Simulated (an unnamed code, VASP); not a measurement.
## CaS (Oldhamite) in two plane-wave programs

One calculation is typed for both programs; each brings its own data sets and cutoff. How far apart do they land? The cell is taken from a series of VASP runs on this material, whose earlier steps may have relaxed, scaled or displaced it; both programs get it as it stands.

Method: plane waves, with VASP 6.6.1 beside it; relaxation of cell and atoms at PBEsol, in the unnamed code.

## Step 1: The structure

It takes space group Fm-3m (No. 225, cubic). Conventional cell: a = 5.639 Å, b = 5.639 Å, c = 5.639 Å, α = 90.00°, β = 90.00°, γ = 90.00°. Nearest to Ca lie 6 S at 2.82 Å. Nearest to S lie 6 Ca at 2.82 Å. Farther neighbours and most contacts between anions are not listed.

## Step 2: unnamed code: relaxation of cell and atoms, PBEsol

The unnamed code runs on its default PAW (the set named soft_2) files.

The relaxed volume is the usual yardstick between codes: its relative difference is about their pressure difference at one cell divided by the bulk modulus.

The input, input.yaml:

```yaml
crystal:
  lattice:
    - [0.0, 2.8197033113, 2.8197033113]
    - [2.8197033113, 0.0, 2.8197033113]
    - [2.8197033113, 2.8197033113, 0.0]
  atoms:
    - { symbol: Ca, position: [0.0, 0.0, 0.0] }
    - { symbol: S, position: [0.5, 0.5, 0.5] }
hamiltonian:
  xc: pbesol
  pseudopotentials: { kind: paw }
kpoints:
  mp_grid: { grid: [10, 10, 10] }
scf:
  occupations: { method: gaussian, width: 0.05 }
relax:
  f_tol: 0.01
  max_steps: 60
  cell: { stress_tol: 0.05 }
output:
  forces: true
  stress: true
  write_density: true
  write_potential: true
  elf: true
  volumetric_format: npy
```

Run with:

```bash
$ dft run input.yaml --threads 4 --pin off --max-ram 9216MiB --backend cpu --events-out ev --progress --plain --runs-dir out
```

Numbers of over 12 decimals in the logs are rounded to 6 here.

The log of the run:

```text
Engine: dft, x86_64-unknown-linux-gnu
Pseudopotentials: kind: paw
Pseudopotential: Ca, paw, valence charge 10, recommended cutoff 420 eV (normal), Ca.paw
Pseudopotential: S, paw, valence charge 6, recommended cutoff 420 eV (normal), S.paw
Functional definition: PBEsol
  exchange = pbesol_x
  correlation = pbesol_c
Crystal: 2 atoms, lattice volume = 44.837 Å³
Basis set: ecut = 420 eV, 893 PW (Γ), exchange–correlation on 54×54×54 points (8 copies of the dense FFT grid, shifted against one another)
Bands: 12, of which v1, the nominal top of the filled ones, is band 8 counted from 1 (7 counted from 0)
Symmetry: 48 space group operations
Space group: Fm-3m (ITA 225), of the structure as read, at distance tolerance 3.6e-5 Å
k-points: 47 of 1000
Non-local potential: Ca, projectors of the file, l = 0: 3, l = 1: 2, l = 2: 2
Non-local potential: S, projectors of the file, l = 0: 2, l = 1: 2, l = 2: 2
PAW form: soft (Blöchl's): semilocal exchange-correlation on the pseudo side does not see the compensation charge
PAW frozen core: Ca, regenerated for the run's functional, and the local potential with it (the file was generated under x = pbe(κ = 0.804, μ = 0.219515), c = pbe(β = 0.066725))
PAW frozen core: S, regenerated for the run's functional, and the local potential with it (the file was generated under x = pbe(κ = 0.804, μ = 0.219515), c = pbe(β = 0.066725))
PAW one-centre angular grid: Ca, 110 points (default); XC on 64 Gauss nodes
PAW one-centre angular grid: S, 110 points (default); XC on 64 Gauss nodes
Initial density: superposition of atomic densities (neutral atoms: chi_scale 0, normalization atom), corrected by the library's trained network
Initial wavefunctions: pseudopotential atomic-orbital guess
Functional: x = pbesol(κ = 0.804, μ = 0.123457), c = pbesol(β = 0.046)
SCF iter   1: F=—  HF=-2683.058201 eV  |F-HF|=—  |Δ(HF+E_count)|=         —  Δρ=4.16e-3  dr2=1.23e-2  ethr=1.77e-3  ⟨swp⟩=6.7  Hψ=3925  notcnv=0
preconditioner: auto → none  [insulator: Δε(μ)=2.081 eV  Ē_g=16.240 eV  σ=0.050 eV  W_gap=1.00  n_scr=14 (ndim 8)  ℏωp=20.7 eV  f_vac=0.000  D(μ)=0.00/eV (n_scr^D=0)  ε∞_Penn≈2.6]
SCF iter   2: F=—  HF=-2683.053814 eV  |F-HF|=—  |Δ(HF+E_count)|=   4.39e-3  Δρ=1.21e-3  dr2=4.14e-4  ethr=7.71e-5  ⟨swp⟩=2.1  Hψ=1252  notcnv=0
SCF iter   3: F=—  HF=-2683.053773 eV  |F-HF|=—  |Δ(HF+E_count)|=   4.10e-5  Δρ=5.02e-4  dr2=8.20e-5  ethr=2.59e-6  ⟨swp⟩=2.0  Hψ=883  notcnv=0
SCF iter   4: F=—  HF=-2683.053801 eV  |F-HF|=—  |Δ(HF+E_count)|=   2.83e-5  Δρ=1.32e-4  dr2=3.99e-6  ethr=5.13e-7  ⟨swp⟩=2.0  Hψ=695  notcnv=0
iter 5 did not close the SCF: its close was put off for the readings that it lacked (scf_convergence_deferred on its scf_iter line)
SCF iter   5: F=-2683.053803 eV  HF=-2683.053803 eV  |F-HF|=2.59e-8  |Δ(HF+E_count)|=   1.06e-6  Δρ=9.59e-6  dr2=4.78e-8  ethr=2.49e-8  ⟨swp⟩=2.0  Hψ=747  notcnv=0
SCF iter   6: F=-2683.053803 eV  HF=-2683.053803 eV  |F-HF|=7.77e-10  |Δ(HF+E_count)|=  7.06e-10  Δρ=2.06e-6  dr2=1.62e-9  ethr=2.99e-10  ⟨swp⟩=5.7  Hψ=3068  notcnv=0
SCF 1 converged in 6 iterations: F = -2683.053803 eV  dr2 = 1.62e-9
  greatest PAW one-centre occupation: 0.995 electrons in one spin orbital (limit 2), on the Ca atom at site 0 (counted from 0), in its partial waves of l = 0
relax step   1: F+E_penalty+E_count = -2683.05380256 eV  Δ(F+E_penalty+E_count) = +0.000e0 eV  max|allowed force component| = 1.486e-29 eV/Å  Δτ_max = 0.0000 Å  P = -0.206 GPa  Ω = 44.837 Å³  (6 SCF iters, dr2 threshold 1.00e-7 eV, accepted)
[...]
relax step   2: F+E_penalty+E_count = -2683.05386787 eV  Δ(F+E_penalty+E_count) = -6.531e-5 eV  max|allowed force component| = 1.003e-30 eV/Å  Δτ_max = 0.0000 Å  P = +0.125 GPa  Ω = 44.596 Å³  energy of the carried Pulay correction = +2.732e-6 eV  (4 SCF iters, dr2 threshold 1.07e-7 eV, accepted)
[...]
relax step   3: F+E_penalty+E_count = -2683.05390188 eV  Δ(F+E_penalty+E_count) = -3.401e-5 eV  max|allowed force component| = 1.465e-30 eV/Å  Δτ_max = 0.0000 Å  P = -0.001 GPa  Ω = 44.687 Å³  energy of the carried Pulay correction = +1.704e-6 eV  (4 SCF iters, dr2 threshold 3.90e-8 eV, accepted)
[...]
relax step   4: F+E_penalty+E_count = -2683.05390018 eV  Δ(F+E_penalty+E_count) = +1.703e-6 eV  max|allowed force component| = 2.630e-30 eV/Å  Δτ_max = 0.0000 Å  P = -0.001 GPa  Ω = 44.687 Å³  stress off target by 7.61e-4 GPa  SCF on the basis re-selected at this cell (its energy is not comparable with the rows above)  (7 SCF iters)
basis re-selected at this cell: Δ(F+E_penalty+E_count) = +1.703e-6 eV, ΔP = -0.000 GPa vs the last step (what re-selecting the basis moved, of the pressure what is left beyond the Pulay correction that the steps carried, after the strain that the cell walked since its last selection, with what the two solves' SCF thresholds leave and, on support functions, any second-order correction that the steps lacked; it is no m [...]
SCF converged after 7 iterations
Free energy (F): -2683.053900 eV
Harris-Foulkes:  -2683.053900 eV  (|F-HF|=7.28e-12)
Internal energy: -2683.053900 eV  (E = F + TS)
E sigma→0 (E₀):  -2683.053900 eV
Fermi energy:    7.310855 eV
--- Per-component energies (eV) ---
  E_band       = -129.165096
  E_kinetic    = 386.564197
  E_local      = -809.144631  (includes V_loc(G=0)·N_el)
  E_nonlocal   = 92.931942
  E_hartree    = 265.021698
  E_xc         = -233.480060
  E_vxc        = -259.725726  (∫ρ·V_xc dr)
  E_paw        = -1421.022162  (= ΣΔE_a)
  E_vpaw       = -69.834257  (= ΣTr[D̂ρ^β])
  E_aug_tail   = -0.000005  (compensation charges beyond the density's cutoff)
  E_ewald      = -964.105623
  E_core_change = 0.180744  (= ΣΔE_core)
  E_smearing   = -0.000000  (= −TS)
  E_closure    = 0.000000  (closes the sum)
  Σ components = -2683.053900   (vs F -2683.053900, Δ=0.00e0)
--- Forces (eV/Å), atoms counted from 1 ---
  atom   1  Ca    -0.00000000     0.00000000    -0.00000000
  atom   2  S      0.00000000    -0.00000000     0.00000000
  max |Σ_I F_I| component: 3.68e-30 eV/Å
--- Stress (GPa, compression-positive) ---
       -0.000761      -0.000000      -0.000000
       -0.000000      -0.000761      -0.000000
       -0.000000      -0.000000      -0.000761
  P = ⅓ Tr σ = -0.0008 GPa (-0.008 kbar)
--- Band table (eV; the first three rows and the last of 47) ---
  k-point 0: bands = [... 4 lower, -5.2030, 6.2316, 6.2316, 6.2316, 10.3074, 10.3074, 10.3074, 10.4118]
  k-point 1: bands = [... 4 lower, -5.1257, 5.7519, 6.0675, 6.0675, 10.3099, 10.4668, 10.4668, 10.9458]
  k-point 2: bands = [... 4 lower, -4.9165, 4.7906, 5.7029, 5.7029, 10.3498, 10.8818, 10.8818, 11.9953]
  k-point 46: bands = [... 4 lower, -4.4090, 4.1632, 4.5742, 4.6557, 10.2670, 11.7362, 12.2212, 12.8150]
--- Relaxed structure (3 steps of the walk, 3 accepted, 1 SCFs on fresh bases) ---
  F+E_penalty+E_count = -2683.05390018 eV   max|allowed force component| = 2.630e-30 eV/Å   (the final SCF, on the basis selected at the relaxed cell)
  cell:  # Å, volume = 44.6869 Å³
    - [0, 2.816544, 2.816544]
    - [2.816544, 0, 2.816544]
    - [2.816544, 2.816544, 0]
  atoms:
    - { symbol: Ca, position: [0, 0, 0] }
    - { symbol: S, position: [0.5, 0.5, 0.5] }
```

Run time: 2.6 s. Hardware: 4 threads of Intel Xeon Platinum 8375C at 2.90GHz (Ice Lake), shared host; peak memory 0.4 GiB.

## Step 3: VASP: relaxation of cell and atoms, PBEsol

The same cell, functional, mesh and smearing now go to VASP, with its own data sets and cutoff.

Lines of VASP's logs that name or quote its potential files are left out.

The input, INCAR:

```
SYSTEM = CaS
PREC = Accurate
ENCUT = 400
EDIFF = 1E-07
NELM = 100
ISMEAR = 0
SIGMA = 0.05
LREAL = .FALSE.
ALGO = Normal
GGA = PS
NBANDS = 14
LORBIT = 11
LWAVE = .FALSE.
LCHARG = .FALSE.
KPAR = 12
IBRION = 2
NSW = 50
ISIF = 3
EDIFFG = -0.003
```

The input, POSCAR:

```
CaS
1.0
    0.0000000000      2.8197033113      2.8197033113
    2.8197033113      0.0000000000      2.8197033113
    2.8197033113      2.8197033113      0.0000000000
Ca S
1 1
Direct
    0.0000000000      0.0000000000      0.0000000000
    0.5000000000      0.5000000000      0.5000000000
```

The input, KPOINTS:

```
Automatic mesh
0
Gamma
10 10 10
0 0 0
```

PAW data sets: Ca_sv and S (PBE family, release 64).

Run with:

```bash
$ mpirun -np 12 vasp_std
```

The log of the run:

```text
[banner, memory and clock lines left out]
running   12 mpi-ranks, on    1 nodes
 distrk:  each k-point on    1 cores,   12 groups
 distr:  one band on    1 cores,    1 groups

 POSCAR found type information on POSCAR CaS
 POSCAR found :  2 types and       2 ions
|                                                                             |
|           W    W    AA    RRRRR   N    N  II  N    N   GGGG   !!!           |
|           W    W   A  A   R    R  NN   N  II  NN   N  G    G  !!!           |
|           W    W  A    A  R    R  N N  N  II  N N  N  G       !!!           |
|           W WW W  AAAAAA  RRRRR   N  N N  II  N  N N  G  GGG   !            |
|           WW  WW  A    A  R   R   N   NN  II  N   NN  G    G                |
|           W    W  A    A  R    R  N    N  II  N    N   GGGG   !!!           |
|                                                                             |
|     For optimal performance we recommend to set                             |
|       NCORE = 2 up to number-of-cores-per-socket                            |
|     NCORE specifies how many cores store one orbital (NPAR=cpu/NCORE).      |
|     This setting can greatly improve the performance of VASP for DFT.       |
|     The default, NCORE=1 might be grossly inefficient on modern             |
|     multi-core architectures or massively parallel machines. Do your        |
|     Unfortunately you need to use the default for GW and RPA                |
|     calculations (for HF NCORE is supported but not extensively tested      |
|     yet).                                                                   |
|                                                                             |

|                                                                             |
|               ----> ADVICE to this user running VASP <----                  |
|                                                                             |
|     You enforced a specific xc type in the INCAR file but a different       |
|     [... a line on the potential file left out ...]
|     I HOPE YOU KNOW WHAT YOU ARE DOING!                                     |
|                                                                             |

 LDA part: xc-table for (Slater+PW92), standard interpolation
 POSCAR, INCAR and KPOINTS ok, starting setup
 FFT: planning ... GRIDC
 FFT: planning ... GRID_SOFT
 FFT: planning ... GRID
 WAVECAR not read
 entering main loop
       N       E                     dE             d eps       ncg     rms          rms(c)
DAV:   1     0.932749953488E+02    0.93275E+02   -0.66614E+03  1324   0.881E+02
DAV:   2    -0.701858367266E+01   -0.10029E+03   -0.95451E+02  1574   0.238E+02
DAV:   3    -0.109549278937E+02   -0.39363E+01   -0.39018E+01  1750   0.458E+01
DAV:   4    -0.111412324519E+02   -0.18630E+00   -0.18619E+00  1924   0.872E+00
DAV:   5    -0.111429358675E+02   -0.17034E-02   -0.17033E-02  1746   0.896E-01    0.489E+00
DAV:   6    -0.109292301706E+02    0.21371E+00   -0.37443E-01  1562   0.325E+00    0.316E+00
DAV:   7    -0.109140542030E+02    0.15176E-01   -0.93237E-02  1832   0.197E+00    0.146E+00
DAV:   8    -0.109152617991E+02   -0.12076E-02   -0.12566E-02  1574   0.992E-01    0.156E-01
DAV:   9    -0.109151296517E+02    0.13215E-03   -0.85187E-04  1706   0.264E-01    0.715E-02
DAV:  10    -0.109152430923E+02   -0.11344E-03   -0.16741E-04  1886   0.959E-02    0.166E-02
DAV:  11    -0.109152532082E+02   -0.10116E-04   -0.27451E-05  1520   0.540E-02    0.116E-02
DAV:  12    -0.109152531486E+02    0.59579E-07   -0.14589E-06  1886   0.825E-03    0.412E-03
DAV:  13    -0.109152530245E+02    0.12412E-06   -0.25811E-07  1514   0.404E-03    0.117E-03
DAV:  14    -0.109152529978E+02    0.26662E-07   -0.42188E-09   766   0.578E-04
   1 F= -.10915253E+02 E0= -.10915253E+02  d E =-.109153E+02
 curvature:   0.00 expect dE= 0.000E+00 dE for cont linesearch  0.000E+00
 trial: gam= 0.00000 g(F)=  0.801E-60 g(S)=  0.153E-06 ort = 0.000E+00 (trialstep = 0.100E+01)
 search vector abs. value=  0.153E-06
 reached required accuracy - stopping structural energy minimisation
```

Parts of OUTCAR (step 3):

```text
ion  position               nearest neighbor table
   1  0.000  0.000  0.000-   2 2.82   2 2.82   2 2.82   2 2.82   2 2.82   2 2.82
   2  0.500  0.500  0.500-   1 2.82   1 2.82   1 2.82   1 2.82   1 2.82   1 2.82

  LATTYP: Found a face centered cubic cell.
 ALAT       =     5.6394066226

 Subroutine GETGRP returns: Found 48 space group operations
 (whereof 48 operations were pure point group operations)

The static configuration has the point symmetry O_h .

 Found     47 irreducible k-points:

   k-points           NKPTS =     47   k-points in BZ     NKDIM =     47   number of bands    NBANDS=     14

   dimension x,y,z NGX =    28 NGY =   28 NGZ =   28
   dimension x,y,z NGXF=    56 NGYF=   56 NGZF=   56

   ENCUT  =  400.0 eV  29.40 Ry    5.42 a.u.   6.50  6.50  6.50*2*pi/ulx,y,z

   NELECT =      16.0000    total number of electrons

 k-points in reciprocal lattice and weights: Automatic mesh
   0.00000000  0.00000000  0.00000000       0.001
   0.10000000  0.00000000  0.00000000       0.008
   0.20000000  0.00000000  0.00000000       0.008
   0.30000000  0.00000000  0.00000000       0.008
   0.40000000  0.00000000  0.00000000       0.008
   0.50000000  0.00000000  0.00000000       0.004
   0.10000000  0.10000000  0.00000000       0.006
   0.20000000  0.10000000  0.00000000       0.024
   0.30000000  0.10000000  0.00000000       0.024
[...]
-0.30000000  0.40000000  0.20000000       0.024
  -0.30000000  0.50000000  0.20000000       0.012

 average (electrostatic) potential at core
       1 -44.8089       2 -86.7163

 E-fermi :   3.1469

 k-point     1 :       0.0000    0.0000    0.0000
  band No.  band energies     occupation
    ...
      4     -17.0996      2.00000
      5      -8.5682      2.00000
      6       2.8621      2.00000
      7       2.8621      2.00000
      8       2.8621      2.00000
      9       6.9386      0.00000
     10       6.9386      0.00000
     11       6.9386      0.00000
     12       7.0143      0.00000
     13       7.5944      0.00000
    ...

 k-point     2 :       0.1000    0.0000    0.0000
  band No.  band energies     occupation
    ...
      4     -17.1010      2.00000
      5      -8.4910      2.00000
      6       2.3825      2.00000
      7       2.6979      2.00000
      8       2.6979      2.00000
      9       6.9382      0.00000
     10       7.0980      0.00000
     11       7.0980      0.00000
     12       7.5513      0.00000
     13       7.8777      0.00000
    ...

 k-point     3 :       0.2000    0.0000    0.0000
  band No.  band energies     occupation
    ...
      4     -17.1049      2.00000
      5      -8.2822      2.00000
      6       1.4222      2.00000
      7       2.3332      2.00000
      8       2.3332      2.00000
      9       6.9783      0.00000
     10       7.5124      0.00000
     11       7.5124      0.00000
     12       8.6295      0.00000
     13       8.6295      0.00000
    ...

  Total        0.0014517      0.0014517      0.0014517      0.0000000      0.0000000     -0.0000000
  in kB        0.0518748      0.0518748      0.0518748      0.0000000      0.0000000     -0.0000000
  external PRESSURE =       0.0518748 kB  Pullay stress =       0.0000000 kB

  energy-cutoff  :      400.00
  volume of cell :       44.84
      direct lattice vectors                 reciprocal lattice vectors
     0.000000000  2.819703311  2.819703311    -0.177323621  0.177323621  0.177323621
     2.819703311  0.000000000  2.819703311     0.177323621 -0.177323621  0.177323621
     2.819703311  2.819703311  0.000000000     0.177323621  0.177323621 -0.177323621

 POSITION                                       TOTAL-FORCE (eV/Angst)
 -----------------------------------------------------------------------------------
      0.00000      0.00000      0.00000         0.000000     -0.000000      0.000000
      2.81970      2.81970      2.81970        -0.000000      0.000000     -0.000000
 -----------------------------------------------------------------------------------
    total drift:                                0.000000      0.000000      0.000000

  FREE ENERGIE OF THE ION-ELECTRON SYSTEM (eV)
  ---------------------------------------------------
  free  energy   TOTEN  =       -10.9152529978 eV

  energy  without entropy=      -10.9152529978  energy(sigma->0) =      -10.91525300

 reached required accuracy - stopping structural energy minimisation

 total charge
# of ion       s       p       d       tot
------------------------------------------
    1        2.034   5.857   0.257   8.149
    2        1.309   2.457   0.000   3.767
--------------------------------------------------
tot          3.344   8.315   0.257  11.916

[... 3 further parts left out ...]
```

CONTCAR:

```
CaS
   1.00000000000000
     0.0000000000000000    2.8197033113000001    2.8197033113000001
     2.8197033113000001    0.0000000000000000    2.8197033113000001
     2.8197033113000001    2.8197033113000001    0.0000000000000000
  Ca              S
     1     1
Direct
     0.0000000000000000    0.0000000000000000    0.0000000000000000
     0.5000000000000000    0.5000000000000000    0.5000000000000000
```

## Step 4: Side by side

Known differences besides the potentials themselves: both relaxations stop at a tolerance, which leaves soft axes loose, and VASP keeps its plane-wave basis; the cutoff is 420 eV in the unnamed code and 400 eV in VASP; the unnamed code makes its cores anew for this functional, VASP keeps those of its PBE data sets; VASP leaves aspherical gradient terms in its spheres out (LASPH is not set), the unnamed code keeps them; the unnamed code adds a Pulay correction to the stress that steers its cell, VASP none. Total energies have different zeros and are not compared.

The two programs side by side:

```
                                         quantity  unnamed  VASP  difference
                                      volume (Å³)   44.69  44.84     -0.34 %
edge a after relaxation, in the typed setting (Å)   3.983  3.988     -0.11 %
```

The walks stopped with 0.00 GPa left in the unnamed code and 0.01 GPa in VASP; each walk ends within a tolerance, so the volume difference is uncertain by about these residues over the bulk modulus, most in soft cells.

## Step 5: Outcome

| Property | Result |
| --- | --- |
| difference in volume (relaxation of cell and atoms, PBEsol) | -0.34 % |

The difference in volume is -0.34 % (relaxation of cell and atoms, PBEsol), within the 1.2 % picked in this series as the mark of a large difference, as far as the stopping tolerances let one tell. How closely two codes agree says nothing of how well the functional describes the real material.

[Lines on the potential files, build, host, timing and source positions are cut from VASP's logs without a mark.]

[Logs are printed without paths, hosts, clocks, repeated set-up lines and the standing remarks that a program may print on its own settings, such as how far it seeks lower states.]

[Hosts, paths, dates, database ids (printed as entryN), source tags and the programs' standing remarks are cut or masked in the printed files.]
